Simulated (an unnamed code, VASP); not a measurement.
# Cross-check of MoSe2 between VASP and the unnamed code, part 2 of 2

One calculation is typed for both programs; each brings its own data sets. How far apart do they land? The cell is taken from a series of runs on this material, whose earlier steps may have relaxed, scaled, displaced or heated it; both programs get it as it stands.

VASP 6.6.1 and the unnamed code.

So far: Starting point; VASP: dielectric response, PBEsol.

## 3. The unnamed code: dielectric response, PBEsol

Level of this step: the unnamed code beside VASP: Kohn-Sham DFT, plane waves, PBEsol (unnamed code).

The unnamed code runs on its default PAW (the set named soft_2) files.

The same cell, functional and mesh now go to the unnamed code, which takes its cutoff from its data sets.

input.yaml reads:

```yaml
crystal:
  lattice:
    - [3.2278310449, 0.0, 0.0]
    - [-1.6139155225, 2.795383684, 0.0]
    - [0.0, 0.0, 12.3488692389]
  atoms:
    - { symbol: Mo, position: [0.6666666667, 0.3333333333, 0.75] }
    - { symbol: Mo, position: [0.3333333333, 0.6666666667, 0.25] }
    - { symbol: Se, position: [0.6666666667, 0.3333333333, 0.3852727363] }
    - { symbol: Se, position: [0.3333333333, 0.6666666667, 0.8852727363] }
    - { symbol: Se, position: [0.6666666667, 0.3333333333, 0.1147272637] }
    - { symbol: Se, position: [0.3333333333, 0.6666666667, 0.6147272637] }
kpoints:
  mp_grid: { grid: [8, 8, 2] }
scf:
  occupations: { method: fixed }
hamiltonian:
  xc: pbesol
  pseudopotentials: { kind: paw }
dielectric: {}
```

The run is started by

```console
$ dft run input.yaml --threads 4 --pin off --max-ram 8192MiB --backend cpu --events-out ev --progress --plain --runs-dir out
```

Numbers of over 12 decimals in the logs are rounded to 6 here.

What it wrote:

```text
Engine: dft, aarch64-unknown-linux-gnu
Pseudopotentials: kind: paw
Pseudopotential: Mo, paw, valence charge 14, recommended cutoff 420 eV (normal), Mo.paw
Pseudopotential: Se, paw, valence charge 16, recommended cutoff 420 eV (normal), Se.paw
Functional definition: PBEsol
  exchange = pbesol_x
  correlation = pbesol_c
Crystal: 6 atoms, lattice volume = 111.424 Å³
Basis set: ecut = 420 eV, 2225 PW (Γ), exchange–correlation on 48×48×180 points (8 copies of the dense FFT grid, shifted against one another)
Bands: 56, of which v1, the nominal top of the filled ones, is band 46 counted from 1 (45 counted from 0)
Symmetry: 24 space group operations
k-points: 42 of 128 (irreducible under 2 space group operations, time reversal used)
Non-local potential: Mo, projectors of the file, l = 0: 3, l = 1: 2, l = 2: 2, l = 3: 1
Non-local potential: Se, projectors of the file, l = 0: 2, l = 1: 2, l = 2: 3, l = 3: 1
PAW form: soft (Blöchl's): semilocal exchange-correlation on the pseudo side does not see the compensation charge
PAW frozen core: Mo, regenerated for the run's functional, and the local potential with it (the file was generated under x = pbe(κ = 0.804, μ = 0.219515), c = pbe(β = 0.066725))
PAW frozen core: Se, regenerated for the run's functional, and the local potential with it (the file was generated under x = pbe(κ = 0.804, μ = 0.219515), c = pbe(β = 0.066725))
PAW one-centre angular grid: Mo, 590 points (default); XC on 64 Gauss nodes
PAW one-centre angular grid: Se, 590 points (default); XC on 64 Gauss nodes
Initial density: superposition of atomic densities (neutral atoms: chi_scale 0, normalization atom), corrected by the library's trained network
Initial wavefunctions: pseudopotential atomic-orbital guess
Functional: x = pbesol(κ = 0.804, μ = 0.123457), c = pbesol(β = 0.046)
SCF iter   1: F=—  HF=-31495.967679 eV  |F-HF|=—  |Δ(HF+E_count)|=         —  Δρ=6.39e-3  dr2=4.02e-2  ethr=1.77e-3  ⟨swp⟩=4.8  Hψ=7196  notcnv=0  defer=250
preconditioner: auto → Resta (q_TF=auto, 2.643 Å⁻¹)  ε∞=6.6  [insulator: Δε(μ)=0.653 eV  Ē_g=8.891 eV  n_scr=40 (ndim 8)  ℏωp=21.1 eV  f_vac=0.018  ε∞_Penn≈6.6]
SCF iter   2: F=—  HF=-31495.968599 eV  |F-HF|=—  |Δ(HF+E_count)|=   9.20e-4  Δρ=3.24e-3  dr2=6.12e-3  ethr=4.37e-5  ⟨swp⟩=2.0  Hψ=3420  notcnv=0  defer=331
SCF iter   3: F=—  HF=-31495.969754 eV  |F-HF|=—  |Δ(HF+E_count)|=   1.15e-3  Δρ=1.85e-3  dr2=1.42e-3  ethr=6.66e-6  ⟨swp⟩=2.1  Hψ=2646  notcnv=0  defer=334
SCF iter   4: F=—  HF=-31495.970507 eV  |F-HF|=—  |Δ(HF+E_count)|=   7.53e-4  Δρ=6.45e-4  dr2=2.06e-4  ethr=1.55e-6  ⟨swp⟩=2.7  Hψ=4102  notcnv=0  defer=239
SCF iter   5: F=—  HF=-31495.970571 eV  |F-HF|=—  |Δ(HF+E_count)|=   6.37e-5  Δρ=1.14e-4  dr2=1.98e-5  ethr=2.24e-7  ⟨swp⟩=2.0  Hψ=4109  notcnv=0  defer=91
SCF iter   6: F=—  HF=-31495.970574 eV  |F-HF|=—  |Δ(HF+E_count)|=   3.42e-6  Δρ=1.79e-5  dr2=4.42e-7  ethr=2.16e-8  ⟨swp⟩=2.0  Hψ=3013  notcnv=0  defer=91
SCF iter   7: F=—  HF=-31495.970575 eV  |F-HF|=—  |Δ(HF+E_count)|=   9.16e-7  Δρ=5.33e-6  dr2=3.39e-8  ethr=4.80e-10  ⟨swp⟩=2.0  Hψ=3013  notcnv=0  defer=91
SCF iter   8: F=—  HF=-31495.970575 eV  |F-HF|=—  |Δ(HF+E_count)|=   2.21e-8  Δρ=1.06e-6  dr2=1.85e-9  ethr=3.68e-11  ⟨swp⟩=2.0  Hψ=3024  notcnv=0  defer=91
SCF iter   9: F=-31495.970575 eV  HF=-31495.970575 eV  |F-HF|=3.64e-11  |Δ(HF+E_count)|=  7.68e-10  Δρ=2.04e-7  dr2=5.36e-11  ethr=1.00e-12  ⟨swp⟩=8.0  Hψ=8670  notcnv=0
SCF 1 converged in 9 iterations: F = -31495.970575 eV  dr2 = 5.36e-11
  greatest PAW one-centre occupation: 1.000 electrons in one spin orbital (limit 2), on the Se atom at site 5 (counted from 0), in its partial waves of l = 2
NSCF: frozen V_eff on 2 k-points
DFPT response loops at Γ: preconditioner auto → Resta (q_TF=auto, 2.643 Å⁻¹)  ε∞=9.6 (no band partly filled); β = 1.00, the filter's whole step (`scf.mixing.beta` (0.50) is not read by the response loops at its default; to damp them type it under 1.00, their step now; it binds the ground state too); Broyden in place of MSR1
── the response to a field inside a basis, on 12×12×4 k-points: an SCF that follows is theirs, and a resumed run solves both again ──
Bands: 47, of which v1, the nominal top of the filled ones, is band 46 counted from 1 (45 counted from 0)
k-points: 84 of 576 (irreducible under 8 space group operations)
Initial density: handed on by an earlier stage of this run
Initial wavefunctions: pseudopotential atomic-orbital guess (no wavefunctions were taken with the density)
Eigensolver: Dense (84 Hₖ)
SCF iter   1: F=—  HF=-31495.722564 eV  |F-HF|=—  |Δ(HF+E_count)|=         —  Δρ=4.89e-4  dr2=1.06e-4  ethr=1.00e-1
preconditioner: auto → Resta (q_TF=auto, 2.643 Å⁻¹)  ε∞=10.3  [insulator: Δε(μ)=0.640 eV  Ē_g=6.907 eV  n_scr=40 (ndim 8)  ℏωp=21.1 eV  f_vac=0.015  ε∞_Penn≈10.3]
SCF iter   2: F=—  HF=-31495.722616 eV  |F-HF|=—  |Δ(HF+E_count)|=   5.20e-5  Δρ=2.88e-4  dr2=4.18e-5  ethr=1.15e-7
SCF iter   3: F=—  HF=-31495.722644 eV  |F-HF|=—  |Δ(HF+E_count)|=   2.82e-5  Δρ=6.99e-5  dr2=9.11e-6  ethr=4.54e-8
SCF iter   4: F=—  HF=-31495.722644 eV  |F-HF|=—  |Δ(HF+E_count)|=   7.70e-7  Δρ=2.23e-5  dr2=6.61e-7  ethr=9.90e-9
SCF iter   5: F=-31495.722644 eV  HF=-31495.722644 eV  |F-HF|=2.31e-8  |Δ(HF+E_count)|=   1.86e-7  Δρ=5.46e-6  dr2=5.30e-8  ethr=7.19e-10
SCF 1 converged in 5 iterations: F = -31495.722644 eV  dr2 = 5.30e-8
  greatest PAW one-centre occupation: 1.000 electrons in one spin orbital (limit 2), on the Se atom at site 3 (counted from 0), in its partial waves of l = 2
DFPT response loops at Γ: preconditioner auto → Resta (q_TF=auto, 2.643 Å⁻¹)  ε∞=9.7 (no band partly filled); β = 1.00, the filter's whole step (`scf.mixing.beta` (0.50) is not read by the response loops at its default; to damp them type it under 1.00, their step now; it binds the ground state too); Broyden in place of MSR1
SCF converged after 9 iterations
Free energy (F): -31495.970575 eV
Harris-Foulkes:  -31495.970575 eV  (|F-HF|=3.64e-11)
Internal energy: -31495.970575 eV  (E = F + TS)
E sigma→0 (E₀):  -31495.970575 eV
Fermi energy:    13.935951 eV
--- Per-component energies (eV) ---
  E_band       = -1506.877040
  E_kinetic    = 1365.443125
  E_local      = -10852.081776  (includes V_loc(G=0)·N_el)
  E_nonlocal   = -2079.391134
  E_hartree    = 5167.612729
  E_xc         = -783.067088
  E_vxc        = -855.852370  (∫ρ·V_xc dr)
  E_paw        = -13759.771660  (= ΣΔE_a)
  E_vpaw       = 579.781794  (= ΣTr[D̂ρ^β])
  E_aug_tail   = -0.002336  (compensation charges beyond the density's cutoff)
  E_ewald      = -10559.164837
  E_core_change = 4.452400  (= ΣΔE_core)
  E_smearing   = -0.000000  (= −TS)
  E_closure    = -0.000000  (closes the sum)
  Σ components = -31495.970575   (vs F -31495.970575, Δ=0.00e0)
--- Band table (eV; the first three rows and the last of 42) ---
  k-point 0: bands = [... 42 lower, 12.3962, 12.4605, 13.4170, 13.9360, 16.4118, 16.4118, 16.5287, 16.5287, ... 6 higher]
  k-point 1: bands = [... 42 lower, 12.3517, 12.3517, 13.7994, 13.7994, 16.4250, 16.4250, 16.4250, 16.4250, ... 6 higher]
  k-point 2: bands = [... 42 lower, 12.3052, 12.5330, 13.3975, 13.4564, 15.8909, 16.0087, 16.1530, 16.1985, ... 6 higher]
  k-point 41: bands = [... 42 lower, 11.6075, 11.6075, 12.9652, 12.9652, 15.2528, 15.2528, 15.9313, 15.9313, ... 6 higher]
--- Dielectric response (ions clamped): 3 representative field directions + reference, inside a basis on a mesh of 576 k-points (Σ response iterations 15) ---
  ε∞ (high-frequency dielectric tensor):
       17.443403     0.000000    -0.000000
        0.000000    17.443403     0.000000
       -0.000000     0.000000    10.844867
  Born effective charges Z* (e; rows j = field, columns β = displacement):
    site 0:
        -1.91258   -0.00000   -0.00000
        -0.00000   -1.91258    0.00000
         0.00000   -0.00000   -1.37931
    site 1:
        -1.91258   -0.00000   -0.00000
        -0.00000   -1.91258    0.00000
         0.00000   -0.00000   -1.37931
    site 2:
         0.95629    0.00000   -0.00000
         0.00000    0.95629   -0.00000
        -0.00000   -0.00000    0.68965
    site 3:
         0.95629    0.00000    0.00000
         0.00000    0.95629    0.00000
         0.00000    0.00000    0.68965
    site 4:
         0.95629    0.00000    0.00000
         0.00000    0.95629    0.00000
         0.00000    0.00000    0.68965
    site 5:
         0.95629    0.00000   -0.00000
         0.00000    0.95629   -0.00000
        -0.00000   -0.00000    0.68965
  Z* charge neutrality: 2.995e-2 e pre-enforcement
  solved inside a basis spanned on kpoints, on 12×12×4 k-points, its susceptibility summed on 14×14×4: ε∞ is read to err by 8.6e-2, Z* by 2.7e-2 e (field_mesh: kpoints solves on kpoints); Z* is corrected for what the basis lacks
```

Run time: 76 s. Hardware: 4 threads of Arm Neoverse V2, shared host; peak memory 1.5 GiB.

Reading the cycles: dr2 is the Hartree energy of the density residual (eV), the measure of convergence; HF is the Harris–Foulkes estimate of the energy, which meets the free energy F at convergence.

## 4. Side by side

Known differences besides the potentials themselves: fixed occupations in the unnamed code, narrow Gaussian smearing in VASP; VASP's response is taken on the typed mesh, the unnamed code refines its own for the field response alone; the data sets hold 92 valence electrons in the unnamed code (on its default PAW (the set named soft_2) files) and 52 in VASP; the cutoff is 420 eV in the unnamed code and 400 eV in VASP; the unnamed code makes its cores anew for this functional, VASP keeps those of its PBE data sets. Total energies have different zeros and are not compared.

The two programs side by side:

```
quantity  unnamed  VASP  difference
   ε∞ xx   17.44  17.52     -0.41 %
   ε∞ yy   17.44  17.52     -0.41 %
   ε∞ zz   10.84  11.13     -2.58 %
```

## 5. Results

| Property | Result |
| --- | --- |
| difference in ε∞ zz (dielectric response, PBEsol) | -2.6 % |

**Reading.** The difference in ε∞ zz is -2.6 % (dielectric response, PBEsol), within the 5 % picked in this series as the mark of a large difference. The data sets hold unlike numbers of valence electrons (92 in the unnamed code and 52 in VASP), so part of the differences may come from the potentials. Such differences can come from data sets, numerical settings and the points named under the comparisons, not from the functional's error against experiment.

[Lines on the potential files, build, host, timing and source positions are cut from VASP's logs without a mark.]

[Logs are printed without paths, hosts, clocks, repeated set-up lines and the standing remarks that a program may print on its own settings, such as how far it seeks lower states.]

[Hosts, paths, dates, database ids (printed as entryN), source tags and the programs' standing remarks are cut or masked in the printed files.]

[VASP runs that did not converge can be left out without a line of their own.]
